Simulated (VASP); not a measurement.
# Na3MoO3F3 (R3) in VASP: further runs, part 2 of 2

VASP 6.6.1.

## Step 3: Single point, r2SCAN

This run uses another cell than the first one, of 13.65 Å³/atom.

Input file POSCAR:

```
Na3MoO3F3
1.0
    2.8322786491      1.6352168405      4.9104871600
   -2.8322786491      1.6352168405      4.9104871600
    0.0000000000     -3.2704336810      4.9104871600
Na Mo O F
3 1 3 3
Direct
    0.2256846966      0.2256846966      0.2256846966
    0.7276794553      0.7276794553      0.7276794553
    0.5089737119      0.5089737119      0.5089737119
    0.0009628224      0.0009628224      0.0009628224
    0.9082205893      0.2515846272      0.6939768702
    0.2515846272      0.6939768702      0.9082205893
    0.6939768702      0.9082205893      0.2515846272
    0.1277933516      0.8275071137      0.3559167717
    0.8275071137      0.3559167717      0.1277933516
    0.3559167717      0.1277933516      0.8275071137
```

Input file INCAR.step1:

```
ALGO     = Normal         # electronic algorithm
EDIFF    = 1E-4           # SCF threshold, eV
ENCUT    = 520            # plane-wave cutoff, eV
GGA      = PE             # functional
ISMEAR   = -1             # smearing method
LASPH    = True           # aspherical terms in the spheres
LCHARG   = False          # write CHGCAR
LREAL    = False          # projectors in reciprocal space
LWAVE    = True           # write WAVECAR
NBANDS   = 48             # bands
NELM     = 60             # most SCF steps
PREC     = Accurate       # precision mode
SIGMA    = 0.02           # smearing width, eV
```

Input file INCAR.step2:

```
ALGO     = Normal         # electronic algorithm
EDIFF    = 1E-6           # SCF threshold, eV
ENCUT    = 520            # plane-wave cutoff, eV
ISIF     = 2              # what is computed and relaxed
ISMEAR   = -1             # smearing method
ISTART   = 1            
LASPH    = True           # aspherical terms in the spheres
LCHARG   = True           # write CHGCAR
LELF     = True           # ELF
LMIXTAU  = True         
LREAL    = False          # projectors in reciprocal space
LVHAR    = True         
LWAVE    = False          # write WAVECAR
METAGGA  = R2SCAN         # meta-GGA
NBANDS   = 48             # bands
NELM     = 60             # most SCF steps
PREC     = Accurate       # precision mode
SIGMA    = 0.02           # smearing width, eV
```

Input file KPOINTS:

```
k-points
0
Gamma
  6 6 6
```

Potentials or basis: VASP PAW PBE potentials, release 64 (Na_pv, Mo_sv, O, F).

Launch:

```bash
$ cat potpaw_PBE.64/Na_pv/POTCAR potpaw_PBE.64/Mo_sv/POTCAR potpaw_PBE.64/O/POTCAR potpaw_PBE.64/F/POTCAR > POTCAR
$ cp INCAR.step1 INCAR
$ mpirun -np 1 vasp_std > vasp.out
$ cp INCAR.step2 INCAR
$ mpirun -np 1 vasp_std > vasp.out
```

OUTCAR:

```text
EDIFF = 1E-6
   ENCUT = 520
   ISIF = 2
   ISMEAR = -1
   ISTART = 1
   LASPH = True
   LREAL = False
   METAGGA = R2SCAN
   NELM = 60
   PREC = Accurate

 ion  position               nearest neighbor table
   1  0.226  0.226  0.226-   9 2.34   8 2.34  10 2.34
   2  0.728  0.728  0.728-  10 2.29   9 2.29   8 2.29
   3  0.509  0.509  0.509-   8 2.28   9 2.28  10 2.28
   4  0.001  0.001  0.001-   6 1.75   5 1.75   7 1.75   9 2.13   8 2.13  10 2.13
   5  0.908  0.252  0.694-   4 1.75
   6  0.252  0.694  0.908-   4 1.75
   7  0.694  0.908  0.252-   4 1.75
   8  0.128  0.828  0.356-   4 2.13   3 2.28   2 2.29   1 2.34
   9  0.828  0.356  0.128-   4 2.13   3 2.28   2 2.29   1 2.34
  10  0.356  0.128  0.828-   4 2.13   3 2.28   2 2.29   1 2.34

  LATTYP: Found a trigonal (rhomboedric) cell.
 ALAT       =     5.8998831014
 COS(alpha) =     0.5390910524

  Lattice vectors:

 A1 = (   2.8322786491,   1.6352168405,   4.9104871600)
 A2 = (  -2.8322786491,   1.6352168405,   4.9104871600)
 A3 = (   0.0000000000,  -3.2704336810,   4.9104871600)

Analysis of symmetry for initial positions (statically):
[... 193 lines left out ...]
 fundamental gap:      4.4002231855
 Fermi energy:        -0.2941922196

 k-point     1 :       0.0000    0.0000    0.0000
  band No.  band energies     occupation
      1     -63.3578      2.00000
      2     -36.9269      2.00000
      3     -36.9269      2.00000
      4     -36.7458      2.00000
      5     -22.9817      2.00000
      6     -22.7616      2.00000
[... 1213 lines left out ...]
     47      11.7216      0.00000
     48      12.5113      0.00000

 [... further k-points ...]
[... 5 lines left out ...]
  --------------------------------------------------------------------------------------
  -------------------------------------------------------------------------------------
  Total       -1.4737602     -1.4737602     -1.2726885     -0.0000011      0.0000000      0.0000000
  in kB      -17.3041485    -17.3041485    -14.9432664     -0.0000127      0.0000000      0.0000000
  external PRESSURE =     -16.5171878 kB  Pullay stress =       0.0000000 kB

 VOLUME and BASIS-vectors are now :
 -----------------------------------------------------------------------------
  energy-cutoff  :      520.00
  volume of cell :      136.45
      direct lattice vectors                 reciprocal lattice vectors
     2.832278649  1.635216841  4.910487160     0.176536302  0.101923282  0.067881927
    -2.832278649  1.635216841  4.910487160    -0.176536302  0.101923282  0.067881927
     0.000000000 -3.270433681  4.910487160     0.000000000 -0.203846563  0.067881927

 POSITION                                       TOTAL-FORCE (eV/Angst)
 -----------------------------------------------------------------------------------
      0.00000      0.00000      3.32467         0.000000     -0.000000     -0.010729
      0.00000      0.00000     10.71978         0.000000     -0.000000     -0.016252
      0.00000      0.00000      7.49793         0.000000     -0.000000      0.020528
      0.00000      0.00000      0.01418         0.000000     -0.000000      0.193845
      1.85978     -0.37307      9.10297        -0.119034      0.158522     -0.105909
     -1.25298     -1.42408      9.10297         0.196801      0.023826     -0.105909
     -0.60680      1.79715      9.10297        -0.077767     -0.182347     -0.105909
     -1.98178      0.39812      6.43872         0.029418     -0.045017      0.043446
      1.33568      1.51721      6.43872        -0.053695     -0.002968      0.043446
      0.64611     -1.91534      6.43872         0.024277      0.047985      0.043446
 -----------------------------------------------------------------------------------
    total drift:                               -0.000000      0.000001      0.017210

  FREE ENERGIE OF THE ION-ELECTRON SYSTEM (eV)
  ---------------------------------------------------
  free  energy   TOTEN  =       -90.4483850028 eV

  energy  without entropy=      -90.4483850028  energy(sigma->0) =      -90.44838500
```

Run time: 12 min. Hardware: 1 thread of Intel Xeon 6975P-C (Granite Rapids), shared host; peak memory 0.49 GiB.

Results:

| Property | Result |
| --- | --- |
| Free energy | -90.4484 eV |
| Pressure | -1.7 GPa |
| Largest force | 0.225 eV/Å |
| Band gap on the k mesh | 4.40 eV (least direct gap 4.58 eV) |

Forces on the atoms (eV/Å):
```
Na   0.000  0.000 -0.011
Na   0.000  0.000 -0.016
Na   0.000  0.000  0.021
Mo   0.000  0.000  0.194
O   -0.119  0.159 -0.106
O    0.197  0.024 -0.106
O   -0.078 -0.182 -0.106
F    0.029 -0.045  0.043
F   -0.054 -0.003  0.043
F    0.024  0.048  0.043
```

Stress tensor (GPa, compression positive):
```
-1.73  0.00  0.00
 0.00 -1.73  0.00
 0.00  0.00 -1.49
```

Caveat: the PAW data sets were made with another functional, which shifts forces and pressure a little. A k mesh can miss the band edges.
